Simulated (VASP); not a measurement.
# RbRhO3 (Pm-3m) in VASP: single point with PBEsol

Aim: the single point of RbRhO3 with PBEsol.

Program: VASP 6.6.1. These are calculated values, not measurements. Logs are shortened: lines on timing, memory, paths and dates and some standing lists are left out, and cuts for length are marked.

### Step 1. The cell of the first run

Symmetry: Pm-3m, No. 221, cubic system. The conventional cell has a = 4.043 Å, b = 4.043 Å, c = 4.043 Å, α = 90.00°, β = 90.00°, γ = 90.00°. Rb (site symmetry m-3m) has 12 O at 2.86 Å and 8 Rh at 3.50 Å within 3.8 Å. Within 2.7 Å of Rh (site symmetry m-3m) lie 6 O at 2.02 Å. O (site symmetry 4/mmm) has 2 Rh at 2.02 Å within 2.7 Å.

### Step 2. Single point, PBEsol

Contents of INCAR:

```
PREC = Accurate
ENCUT = 520
EDIFF = 1E-6
ISMEAR = 1
SIGMA = 0.1
LREAL = False
LASPH = True
NELM = 80
ALGO = Normal
ISIF = 2
LWAVE = False
LCHARG = True
GGA = PS
LELF = True
LVHAR = True
NBANDS = 29
```

Contents of KPOINTS:

```
regular mesh
0
Gamma
  5 5 5
```

Contents of POSCAR:

```
RbRhO3
1.0
    4.0427080000      0.0000000000      0.0000000000
    0.0000000000      4.0427080000      0.0000000000
    0.0000000000      0.0000000000      4.0427080000
Rb Rh O
1 1 3
Direct
    0.0000000000      0.0000000000      0.0000000000
    0.5000000000      0.5000000000      0.5000000000
    0.5000000000      0.5000000000      0.0000000000
    0.5000000000      0.0000000000      0.5000000000
    0.0000000000      0.5000000000      0.5000000000
```

Potentials or basis: VASP PAW PBE potentials, release 64 (Rb_sv, Rh_pv, O).

The run is started by

```bash
> cat potpaw_PBE.64/Rb_sv/POTCAR potpaw_PBE.64/Rh_pv/POTCAR potpaw_PBE.64/O/POTCAR > POTCAR
> mpirun -np 1 vasp_std > vasp.out
```

OUTCAR:

```text
PREC = Accurate
   ENCUT = 520
   EDIFF = 1E-6
   ISMEAR = 1
   LREAL = False
   LASPH = True
   NELM = 80
   ISIF = 2
   GGA = PS

 ion  position               nearest neighbor table
   1  0.000  0.000  0.000-   3 2.86   4 2.86   5 2.86   4 2.86   5 2.86   3 2.86   5 2.86   5 2.86
                             3 2.86   4 2.86   4 2.86   3 2.86   2 3.50   2 3.50   2 3.50   2 3.50
   2  0.500  0.500  0.500-   3 2.02   4 2.02   5 2.02   3 2.02   4 2.02   5 2.02   1 3.50   1 3.50
                             1 3.50   1 3.50   1 3.50   1 3.50   1 3.50   1 3.50
   3  0.500  0.500  0.000-   2 2.02   2 2.02   1 2.86   1 2.86   1 2.86   1 2.86
   4  0.500  0.000  0.500-   2 2.02   2 2.02   1 2.86   1 2.86   1 2.86   1 2.86
   5  0.000  0.500  0.500-   2 2.02   2 2.02   1 2.86   1 2.86   1 2.86   1 2.86

  LATTYP: Found a simple cubic cell.
 ALAT       =     4.0427080000

  Lattice vectors:

 A1 = (   4.0427080000,   0.0000000000,   0.0000000000)
 A2 = (   0.0000000000,   4.0427080000,   0.0000000000)
 A3 = (   0.0000000000,   0.0000000000,   4.0427080000)

Analysis of symmetry for initial positions (statically):
=====================================================================
 Subroutine PRICEL returns:
 Original cell was already a primitive cell.

 Routine SETGRP: Setting up the symmetry group for a
 simple cubic supercell.

 Subroutine GETGRP returns: Found 48 space group operations
 (whereof 48 operations were pure point group operations)
 out of a pool of 48 trial point group operations.

The static configuration has the point symmetry O_h .

Analysis of symmetry for dynamics (positions and initial velocities):
=====================================================================
 Subroutine PRICEL returns:
 Original cell was already a primitive cell.

 Routine SETGRP: Setting up the symmetry group for a
 simple cubic supercell.

 Subroutine GETGRP returns: Found 48 space group operations
 (whereof 48 operations were pure point group operations)
 out of a pool of 48 trial point group operations.

The dynamic configuration has the point symmetry O_h .

 Subroutine INISYM returns: Found 48 space group operations
 (whereof 48 operations are pure point group operations),
 and found     1 'primitive' translations

----------------------------------------------------------------------------------------

                                     Primitive cell

  volume of cell :      66.0719

  direct lattice vectors                    reciprocal lattice vectors
     4.042708000  0.000000000  0.000000000     0.247358949  0.000000000  0.000000000
     0.000000000  4.042708000  0.000000000     0.000000000  0.247358949  0.000000000
     0.000000000  0.000000000  4.042708000     0.000000000  0.000000000  0.247358949

  length of vectors
     4.042708000  4.042708000  4.042708000     0.247358949  0.247358949  0.247358949

  position of ions in fractional coordinates (direct lattice)
     0.000000000  0.000000000  0.000000000
     0.500000000  0.500000000  0.500000000
     0.500000000  0.500000000  0.000000000
     0.500000000  0.000000000  0.500000000
     0.000000000  0.500000000  0.500000000

  ion indices of the primitive-cell ions
   primitive index   ion index
                 1           1
                 2           2
                 3           3
                 4           4
                 5           5

----------------------------------------------------------------------------------------

 KPOINTS: regular mesh

Automatic generation of k-mesh.
 Grid dimensions read from file:
 generate k-points for:    5    5    5

 Generating k-lattice:

  Cartesian coordinates                     Fractional coordinates (reciprocal lattice)
     0.049471790  0.000000000  0.000000000     0.200000000  0.000000000  0.000000000
     0.000000000  0.049471790  0.000000000     0.000000000  0.200000000  0.000000000
     0.000000000  0.000000000  0.049471790     0.000000000  0.000000000  0.200000000

  Length of vectors
     0.049471790  0.049471790  0.049471790

  Shift w.r.t. Gamma in fractional coordinates (k-lattice)
     0.000000000  0.000000000  0.000000000

 Subroutine IBZKPT returns following result:
 ===========================================

 Found     10 irreducible k-points:

 Following reciprocal coordinates:
            Coordinates               Weight
  0.000000  0.000000  0.000000      1.000000
  0.200000  0.000000  0.000000      6.000000
  0.400000  0.000000  0.000000      6.000000
  0.200000  0.200000  0.000000     12.000000
  0.400000  0.200000  0.000000     24.000000
  0.400000  0.400000  0.000000     12.000000
  0.200000  0.200000  0.200000      8.000000
  0.400000  0.200000  0.200000     24.000000
  0.400000  0.400000  0.200000     24.000000
  0.400000  0.400000  0.400000      8.000000
   k-points           NKPTS =     10   k-points in BZ     NKDIM =     10   number of bands    NBANDS=     29
   number of dos      NEDOS =    301   number of ions     NIONS =      5
   total plane-waves  NPLWV =  27000
   dimension x,y,z NGX =    30 NGY =   30 NGZ =   30
   dimension x,y,z NGXF=    60 NGYF=   60 NGZF=   60
   ions per type =               1   1   3
   NGX,Y,Z   is equivalent  to a cutoff of  12.34, 12.34, 12.34 a.u.
   NGXF,Y,Z  is equivalent  to a cutoff of  24.67, 24.67, 24.67 a.u.
 SYSTEM =  unknown system
   PREC   = accura    normal or accurate (medium, high low for compatibility)
   ISTART =      0    job   : 0-new  1-cont  2-samecut
   ICHARG =      2    charge: 1-file 2-atom 10-const
   ISPIN  =      1    spin polarized calculation?
   LNONCOLLINEAR =      F non collinear calculations
   LSORBIT =      F    spin-orbit coupling
   LASPH  =      T    aspherical Exc in radial PAW
   ENCUT  =  520.0 eV  38.22 Ry    6.18 a.u.   7.52  7.52  7.52*2*pi/ulx,y,z
   NELM   =     80;   NELMIN=  2; NELMDL= -5     # of ELM steps
   EDIFF  = 0.1E-05   stopping-criterion for ELM
   LREAL  =      F    real-space projection
   EDIFFG = 0.1E-04   stopping-criterion for IOM
   NSW    =      0    number of steps for IOM
   IBRION =     -1    ionic relax: 0-MD 1-quasi-New 2-CG
   NFREE  =      0    steps in history (QN), initial steepest desc. (CG)
   ISIF   =      2    stress and relaxation
   ISYM   =      2    0-nonsym 1-usesym 2-fastsym
   POTIM  = 0.5000    time-step for ionic-motion
   TEBEG  =    0.0;   TEEND  =   0.0 temperature during run
   PSTRESS=    0.0 pullay stress
   NELECT =      42.0000    total number of electrons
   NUPDOWN=      -1.0000    fix difference up-down
   EMIN   =  10.00;   EMAX   =-10.00  energy-range for DOS
   EFERMI =   0.00;   METHOD = LEGACY
   ISMEAR =     1;   SIGMA  =   0.10  broadening in eV -4-tet -1-fermi 0-gaus
   EFERMI_NEDOS =   21; number of points for ismear=-14 and -15
   IALGO  =     38    algorithm
   IMIX   =      4    mixing-type and parameters
     AMIX     =   0.40;   BMIX     =  1.00
     AMIX_MAG =   1.60;   BMIX_MAG =  1.00
  volume/ion in A,a.u.               =      13.21        89.18
  Fermi-wavevector in a.u.,A,eV,Ry     =   1.407620  2.660017 26.958518  1.981395
  Thomas-Fermi vector in A             =   2.529861
   LORBIT       =      0    0 simple, 1 ext, 2 COOP (PROOUT), +10 PAW based schemes
   GGA     = PS    functional components
   LHFCALC =     F    Hartree Fock is set to
   AEXX    =    0.0000 exact exchange contribution
   IVDW    =     0    specifies the selected vdW correction
   LEPSILON=     F    determine dielectric tensor
   LRPA    =     F    only Hartree local field effects (RPA)
 non-spin polarized calculation
 Methfessel and Paxton  Order N= 1 SIGMA  =   0.10
  energy-cutoff  :      520.00
  volume of cell :       66.07
 maximum number of plane-waves:      1795
 NGX is ok and might be reduce to    30
   NGX = 15   NGY = 15   NGZ = 15

 number of electron      41.9999988 magnetization

 Free energy of the ion-electron system (eV)
  ---------------------------------------------------
  ext. energy  EPLUGINS =         0.00000000
  ---------------------------------------------------
  free energy    TOTEN  =       -28.55944446 eV

  energy without entropy =      -28.55468899  energy(sigma->0) =      -28.55785930

 E-fermi :   2.9545     XC(G=0): -11.2075

 val. band max:        2.8887279864   @ k =   0.4000   0.2000   0.0000
 cond. band min:       2.9560378189   @ k =   0.4000   0.2000   0.0000
 fundamental gap:      0.0673098325
 Fermi energy:         2.9544638292

 k-point     1 :       0.0000    0.0000    0.0000
  band No.  band energies     occupation
      1     -44.9987      2.00000
      2     -44.9987      2.00000
      3     -44.9987      2.00000
      4     -21.1305      2.00000
      5     -14.8820      2.00000
      6     -14.1882      2.00000
[... 21 lines left out ...]
     28      13.6875      0.00000
     29      13.6875      0.00000

 k-point     2 :       0.2000    0.0000    0.0000
  band No.  band energies     occupation
      1     -45.0009      2.00000
      2     -44.9986      2.00000
      3     -44.9986      2.00000
      4     -21.1067      2.00000
      5     -14.8395      2.00000
      6     -14.1810      2.00000
[... 21 lines left out ...]
     28      13.6492      0.00000
     29      13.8698      0.00000

 k-point     3 :       0.4000    0.0000    0.0000
  band No.  band energies     occupation
      1     -45.0045      2.00000
      2     -44.9984      2.00000
      3     -44.9984      2.00000
      4     -21.0677      2.00000
      5     -14.8342      2.00000
      6     -14.1690      2.00000
[... 21 lines left out ...]
     28      13.5849      0.00000
     29      14.0852      0.00000

 k-point     4 :       0.2000    0.2000    0.0000
  band No.  band energies     occupation
      1     -45.0008      2.00000
      2     -45.0008      2.00000
      3     -44.9985      2.00000
      4     -21.0858      2.00000
      5     -14.7619      2.00000
      6     -14.1351      2.00000
[... 149 lines left out ...]
     28      13.3472      0.00000
     29      14.1685      0.00000

 k-point     9 :       0.4000    0.4000    0.2000
  band No.  band energies     occupation
      1     -45.0040      2.00000
      2     -45.0040      2.00000
      3     -45.0003      2.00000
      4     -21.0123      2.00000
      5     -14.3416      2.00000
      6     -13.9796      2.00000
[... 21 lines left out ...]
     28      13.5733      0.00000
     29      15.0075      0.00000

 k-point    10 :       0.4000    0.4000    0.4000
  band No.  band energies     occupation
      1     -45.0039      2.00000
      2     -45.0039      2.00000
      3     -45.0039      2.00000
      4     -20.9919      2.00000
      5     -14.0463      2.00000
      6     -13.9377      2.00000
[... 21 lines left out ...]
     28      14.7702      0.00000
     29      15.0671      0.00000

------------------------ aborting loop because EDIFF is reached ----------------------------------------

  FORCE on cell =-STRESS in cart. coord.  units (eV):
  Direction    XX          YY          ZZ          XY          YZ          ZX
  --------------------------------------------------------------------------------------
  -------------------------------------------------------------------------------------
  Total       -3.9517718     -3.9517718     -3.9517718     -0.0000000     -0.0000000      0.0000000
  in kB      -95.8264327    -95.8264327    -95.8264327     -0.0000000     -0.0000000      0.0000000
  external PRESSURE =     -95.8264327 kB  Pullay stress =       0.0000000 kB

 VOLUME and BASIS-vectors are now :
 -----------------------------------------------------------------------------
  energy-cutoff  :      520.00
  volume of cell :       66.07
      direct lattice vectors                 reciprocal lattice vectors
     4.042708000  0.000000000  0.000000000     0.247358949  0.000000000  0.000000000
     0.000000000  4.042708000  0.000000000     0.000000000  0.247358949  0.000000000
     0.000000000  0.000000000  4.042708000     0.000000000  0.000000000  0.247358949

 POSITION                                       TOTAL-FORCE (eV/Angst)
 -----------------------------------------------------------------------------------
      0.00000      0.00000      0.00000         0.000000      0.000000      0.000000
      2.02135      2.02135      2.02135         0.000000      0.000000      0.000000
      2.02135      2.02135      0.00000         0.000000      0.000000      0.000000
      2.02135      0.00000      2.02135         0.000000      0.000000      0.000000
      0.00000      2.02135      2.02135         0.000000      0.000000      0.000000
 -----------------------------------------------------------------------------------
    total drift:                                0.000000      0.000000     -0.000000

  FREE ENERGIE OF THE ION-ELECTRON SYSTEM (eV)
  ---------------------------------------------------
  free  energy   TOTEN  =       -28.5594444564 eV

  energy  without entropy=      -28.5546889922  energy(sigma->0) =      -28.55785930
```

It took 42 s on 1 thread of Intel Xeon 8259CL, shared host; peak memory 0.17 GiB.

Results:

- Free energy: -28.5594 eV
- Pressure: -9.6 GPa
- Band gap on the k mesh: zero (bands 21 and 22 overlap by 1.55 eV)

Caveat: the cell stands under tension; the PAW data sets were made with another functional, which shifts forces and pressure a little.
